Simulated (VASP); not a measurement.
# YS (Fm-3m) in VASP: single point with PBEsol

Aim: the single point of YS with PBEsol.

Program: VASP 6.6.1. These are calculated values, not measurements. Logs are shortened: lines on timing, memory, paths and dates and some standing lists are left out, and cuts for length are marked.

## (1) The cell of the first run

It takes space group Fm-3m (No. 225, cubic). Conventional cell: a = 5.567 Å, b = 5.567 Å, c = 5.567 Å, α = 90.00°, β = 90.00°, γ = 90.00°. Within 3.7 Å of Y (site symmetry m-3m) lie 6 S at 2.78 Å. Within 3.7 Å of S (site symmetry m-3m) lie 6 Y at 2.78 Å.

## (2) Single point, PBEsol (21.57 Å³/atom)

File INCAR:

```
ALGO     = Normal         # electronic algorithm
EDIFF    = 1E-6           # SCF threshold, eV
ENCUT    = 500            # plane-wave cutoff, eV
GGA      = PS             # functional
GGA_COMPAT= False        
ISIF     = 2              # what is computed and relaxed
ISMEAR   = 0              # smearing method
LASPH    = True           # aspherical terms in the spheres
LCHARG   = True           # write CHGCAR
LELF     = True           # ELF
LREAL    = False          # projectors in reciprocal space
LVHAR    = True         
LWAVE    = False          # write WAVECAR
NBANDS   = 16             # bands
NELM     = 120            # most SCF steps
PREC     = Accurate       # precision mode
SIGMA    = 0.1            # smearing width, eV
```

File KPOINTS:

```
k-points
0
Gamma
  14 14 14
```

File POSCAR:

```
YS
1.0
    0.0000000000      2.7836587548      2.7836587548
    2.7836587548      0.0000000000      2.7836587548
    2.7836587548      2.7836587548      0.0000000000
Y S
1 1
Direct
    0.5000000000      0.5000000000      0.5000000000
    0.0000000000      0.0000000000      0.0000000000
```

Potentials or basis: VASP PAW PBE potentials, release 64 (Y_sv, S).

Started as:

```
$ cat potpaw_PBE.64/Y_sv/POTCAR potpaw_PBE.64/S/POTCAR > POTCAR
$ mpirun -np 1 vasp_std > vasp.out
```

OUTCAR:

```text
EDIFF = 1E-6
   ENCUT = 500
   GGA = PS
   ISIF = 2
   ISMEAR = 0
   LASPH = True
   LREAL = False
   NELM = 120
   PREC = Accurate

 ion  position               nearest neighbor table
   1  0.500  0.500  0.500-   2 2.78   2 2.78   2 2.78   2 2.78   2 2.78   2 2.78
   2  0.000  0.000  0.000-   1 2.78   1 2.78   1 2.78   1 2.78   1 2.78   1 2.78

  LATTYP: Found a face centered cubic cell.
 ALAT       =     5.5673175096

  Lattice vectors:

 A1 = (   0.0000000000,   2.7836587548,   2.7836587548)
 A2 = (   2.7836587548,   0.0000000000,   2.7836587548)
 A3 = (   2.7836587548,   2.7836587548,   0.0000000000)

Analysis of symmetry for initial positions (statically):
=====================================================================
 Subroutine PRICEL returns:
 Original cell was already a primitive cell.

 Routine SETGRP: Setting up the symmetry group for a
 face centered cubic supercell.

 Subroutine GETGRP returns: Found 48 space group operations
 (whereof 48 operations were pure point group operations)
 out of a pool of 48 trial point group operations.

The static configuration has the point symmetry O_h .

Analysis of symmetry for dynamics (positions and initial velocities):
=====================================================================
 Subroutine PRICEL returns:
 Original cell was already a primitive cell.

 Routine SETGRP: Setting up the symmetry group for a
 face centered cubic supercell.

 Subroutine GETGRP returns: Found 48 space group operations
 (whereof 48 operations were pure point group operations)
 out of a pool of 48 trial point group operations.

The dynamic configuration has the point symmetry O_h .

 Subroutine INISYM returns: Found 48 space group operations
 (whereof 48 operations are pure point group operations),
 and found     1 'primitive' translations

----------------------------------------------------------------------------------------

                                     Primitive cell

  volume of cell :      43.1398

  direct lattice vectors                    reciprocal lattice vectors
     0.000000000  2.783658755  2.783658755    -0.179619718  0.179619718  0.179619718
     2.783658755  0.000000000  2.783658755     0.179619718 -0.179619718  0.179619718
     2.783658755  2.783658755  0.000000000     0.179619718  0.179619718 -0.179619718

  length of vectors
     3.936687964  3.936687964  3.936687964     0.311110477  0.311110477  0.311110477

  position of ions in fractional coordinates (direct lattice)
     0.500000000  0.500000000  0.500000000
     0.000000000  0.000000000  0.000000000

  ion indices of the primitive-cell ions
   primitive index   ion index
                 1           1
                 2           2

----------------------------------------------------------------------------------------

 KPOINTS: k-points

Automatic generation of k-mesh.
 Grid dimensions read from file:
 generate k-points for:   14   14   14

 Generating k-lattice:

  Cartesian coordinates                     Fractional coordinates (reciprocal lattice)
    -0.012829980  0.012829980  0.012829980     0.071428571  0.000000000  0.000000000
     0.012829980 -0.012829980  0.012829980     0.000000000  0.071428571  0.000000000
     0.012829980  0.012829980 -0.012829980     0.000000000  0.000000000  0.071428571

  Length of vectors
     0.022222177  0.022222177  0.022222177

  Shift w.r.t. Gamma in fractional coordinates (k-lattice)
     0.000000000  0.000000000  0.000000000

 Subroutine IBZKPT returns following result:
 ===========================================

 Found    104 irreducible k-points:

 Following reciprocal coordinates:
            Coordinates               Weight
  0.000000  0.000000  0.000000      1.000000
  0.071429  0.000000  0.000000      8.000000
  0.142857  0.000000  0.000000      8.000000
  0.214286  0.000000  0.000000      8.000000
  0.285714  0.000000  0.000000      8.000000
  0.357143  0.000000  0.000000      8.000000
[... 16 lines left out ...]
  0.214286  0.142857  0.000000     24.000000
  0.285714  0.142857  0.000000     24.000000
 [... further k-points ...]
   k-points           NKPTS =    104   k-points in BZ     NKDIM =    104   number of bands    NBANDS=     16
   number of dos      NEDOS =    301   number of ions     NIONS =      2
   total plane-waves  NPLWV =  27000
   dimension x,y,z NGX =    30 NGY =   30 NGZ =   30
   dimension x,y,z NGXF=    60 NGYF=   60 NGZF=   60
   ions per type =               1   1
   NGX,Y,Z   is equivalent  to a cutoff of  12.67, 12.67, 12.67 a.u.
   NGXF,Y,Z  is equivalent  to a cutoff of  25.34, 25.34, 25.34 a.u.
 SYSTEM =  unknown system
   PREC   = accura    normal or accurate (medium, high low for compatibility)
   ISTART =      0    job   : 0-new  1-cont  2-samecut
   ICHARG =      2    charge: 1-file 2-atom 10-const
   ISPIN  =      1    spin polarized calculation?
   LNONCOLLINEAR =      F non collinear calculations
   LSORBIT =      F    spin-orbit coupling
   LASPH  =      T    aspherical Exc in radial PAW
   ENCUT  =  500.0 eV  36.75 Ry    6.06 a.u.   7.18  7.18  7.18*2*pi/ulx,y,z
   NELM   =    120;   NELMIN=  2; NELMDL= -5     # of ELM steps
   EDIFF  = 0.1E-05   stopping-criterion for ELM
   LREAL  =      F    real-space projection
   EDIFFG = 0.1E-04   stopping-criterion for IOM
   NSW    =      0    number of steps for IOM
   IBRION =     -1    ionic relax: 0-MD 1-quasi-New 2-CG
   NFREE  =      0    steps in history (QN), initial steepest desc. (CG)
   ISIF   =      2    stress and relaxation
   ISYM   =      2    0-nonsym 1-usesym 2-fastsym
   POTIM  = 0.5000    time-step for ionic-motion
   TEBEG  =    0.0;   TEEND  =   0.0 temperature during run
   PSTRESS=    0.0 pullay stress
   NELECT =      17.0000    total number of electrons
   NUPDOWN=      -1.0000    fix difference up-down
   EMIN   =  10.00;   EMAX   =-10.00  energy-range for DOS
   EFERMI =   0.00;   METHOD = LEGACY
   ISMEAR =     0;   SIGMA  =   0.10  broadening in eV -4-tet -1-fermi 0-gaus
   EFERMI_NEDOS =   21; number of points for ismear=-14 and -15
   IALGO  =     38    algorithm
   IMIX   =      4    mixing-type and parameters
     AMIX     =   0.40;   BMIX     =  1.00
     AMIX_MAG =   1.60;   BMIX_MAG =  1.00
  volume/ion in A,a.u.               =      21.57       145.56
  Fermi-wavevector in a.u.,A,eV,Ry     =   1.200232  2.268109 19.599961  1.440556
  Thomas-Fermi vector in A             =   2.336073
   LORBIT       =      0    0 simple, 1 ext, 2 COOP (PROOUT), +10 PAW based schemes
   GGA     = PS    functional components
   LHFCALC =     F    Hartree Fock is set to
   AEXX    =    0.0000 exact exchange contribution
   IVDW    =     0    specifies the selected vdW correction
   LEPSILON=     F    determine dielectric tensor
   LRPA    =     F    only Hartree local field effects (RPA)
 non-spin polarized calculation
 Gauss-broadening in eV      SIGMA  =   0.10
  energy-cutoff  :      500.00
  volume of cell :       43.14
 maximum number of plane-waves:      1113
 NGX is ok and might be reduce to    30
   NGX = 15   NGY = 15   NGZ = 15

 number of electron      16.9999999 magnetization

 Free energy of the ion-electron system (eV)
  ---------------------------------------------------
  ext. energy  EPLUGINS =         0.00000000
  ---------------------------------------------------
  free energy    TOTEN  =       -15.43205074 eV

  energy without entropy =      -15.42591708  energy(sigma->0) =      -15.42898391

 E-fermi :   6.4208     XC(G=0): -10.4876

 val. band max:        6.4171550970   @ k =   0.1429   0.0000   0.0000
 cond. band min:       6.4318372503   @ k =   0.3571   0.1429   0.0714
 fundamental gap:      0.0146821534
 Fermi energy:         6.4207835581

 k-point     1 :       0.0000    0.0000    0.0000
  band No.  band energies     occupation
      1     -36.9927      2.00000
      2     -16.9467      2.00000
      3     -16.9467      2.00000
      4     -16.9467      2.00000
      5      -8.5414      2.00000
      6       3.0096      2.00000
[... 8 lines left out ...]
     15      13.1080      0.00000
     16      18.6148      0.00000

 k-point     2 :       0.0714    0.0000    0.0000
  band No.  band energies     occupation
      1     -36.9916      2.00000
      2     -16.9664      2.00000
      3     -16.9481      2.00000
      4     -16.9481      2.00000
      5      -8.4883      2.00000
      6       2.7117      2.00000
[... 8 lines left out ...]
     15      13.3384      0.00000
     16      18.0849      0.00000

 k-point     3 :       0.1429    0.0000    0.0000
  band No.  band energies     occupation
      1     -36.9882      2.00000
      2     -17.0207      2.00000
      3     -16.9521      2.00000
      4     -16.9521      2.00000
      5      -8.3375      2.00000
      6       2.0332      2.00000
[... 8 lines left out ...]
     15      13.9374      0.00000
     16      17.0528      0.00000

 k-point     4 :       0.2143    0.0000    0.0000
  band No.  band energies     occupation
      1     -36.9834      2.00000
      2     -17.0973      2.00000
      3     -16.9579      2.00000
      4     -16.9579      2.00000
      5      -8.1133      2.00000
      6       1.2577      2.00000
[... 8 lines left out ...]
     15      14.4102      0.00000
     16      16.4253      0.00000
[... 324 lines left out ...]
 k-point    22 :       0.1429    0.1429    0.0000
  band No.  band energies     occupation
      1     -36.9868      2.00000
      2     -17.0159      2.00000
      3     -16.9670      2.00000
      4     -16.9670      2.00000
      5      -8.2953      2.00000
      6       1.5766      2.00000
[... 8 lines left out ...]
     15      14.2293      0.00000
     16      16.8002      0.00000

 k-point    23 :       0.2143    0.1429    0.0000
  band No.  band energies     occupation
      1     -36.9832      2.00000
      2     -17.0632      2.00000
      3     -16.9765      2.00000
      4     -16.9729      2.00000
      5      -8.1582      2.00000
      6       1.1343      2.00000
[... 8 lines left out ...]
     15      14.7659      0.00000
     16      15.8712      0.00000

 k-point    24 :       0.2857    0.1429    0.0000
  band No.  band energies     occupation
      1     -36.9786      2.00000
      2     -17.1290      2.00000
      3     -16.9850      2.00000
      4     -16.9790      2.00000
      5      -7.9715      2.00000
      6       0.7061      2.00000
[... 8 lines left out ...]
     15      14.3655      0.00000
     16      15.2466      0.00000

 [... further k-points ...]

------------------------ aborting loop because EDIFF is reached ----------------------------------------

  FORCE on cell =-STRESS in cart. coord.  units (eV):
  Direction    XX          YY          ZZ          XY          YZ          ZX
  --------------------------------------------------------------------------------------
  -------------------------------------------------------------------------------------
  Total       -1.4584901     -1.4584901     -1.4584901      0.0000000     -0.0000000      0.0000000
  in kB      -54.1671620    -54.1671620    -54.1671620      0.0000000     -0.0000000      0.0000000
  external PRESSURE =     -54.1671620 kB  Pullay stress =       0.0000000 kB

 VOLUME and BASIS-vectors are now :
 -----------------------------------------------------------------------------
  energy-cutoff  :      500.00
  volume of cell :       43.14
      direct lattice vectors                 reciprocal lattice vectors
     0.000000000  2.783658755  2.783658755    -0.179619718  0.179619718  0.179619718
     2.783658755  0.000000000  2.783658755     0.179619718 -0.179619718  0.179619718
     2.783658755  2.783658755  0.000000000     0.179619718  0.179619718 -0.179619718

 POSITION                                       TOTAL-FORCE (eV/Angst)
 -----------------------------------------------------------------------------------
      2.78366      2.78366      2.78366         0.000000      0.000000      0.000000
      0.00000      0.00000      0.00000        -0.000000     -0.000000     -0.000000
 -----------------------------------------------------------------------------------
    total drift:                                0.000000     -0.000000      0.000000

  FREE ENERGIE OF THE ION-ELECTRON SYSTEM (eV)
  ---------------------------------------------------
  free  energy   TOTEN  =       -15.4320507361 eV

  energy  without entropy=      -15.4259170812  energy(sigma->0) =      -15.42898391
```

Wall time 1.8 min (1 thread of Intel Xeon 8481C, shared host); peak memory 0.23 GiB.

Results:

```
Free energy            : -15.4321 eV
Pressure               : -5.4 GPa
Band gap on the k mesh : zero (an odd number of electrons rules out a gap without spin polarisation)
```

Caveat: the cell stands under tension; the PAW data sets were made with another functional, which shifts forces and pressure a little; an odd number of electrons without spin polarisation forces a metal; a magnetic or distorted state may lie lower.
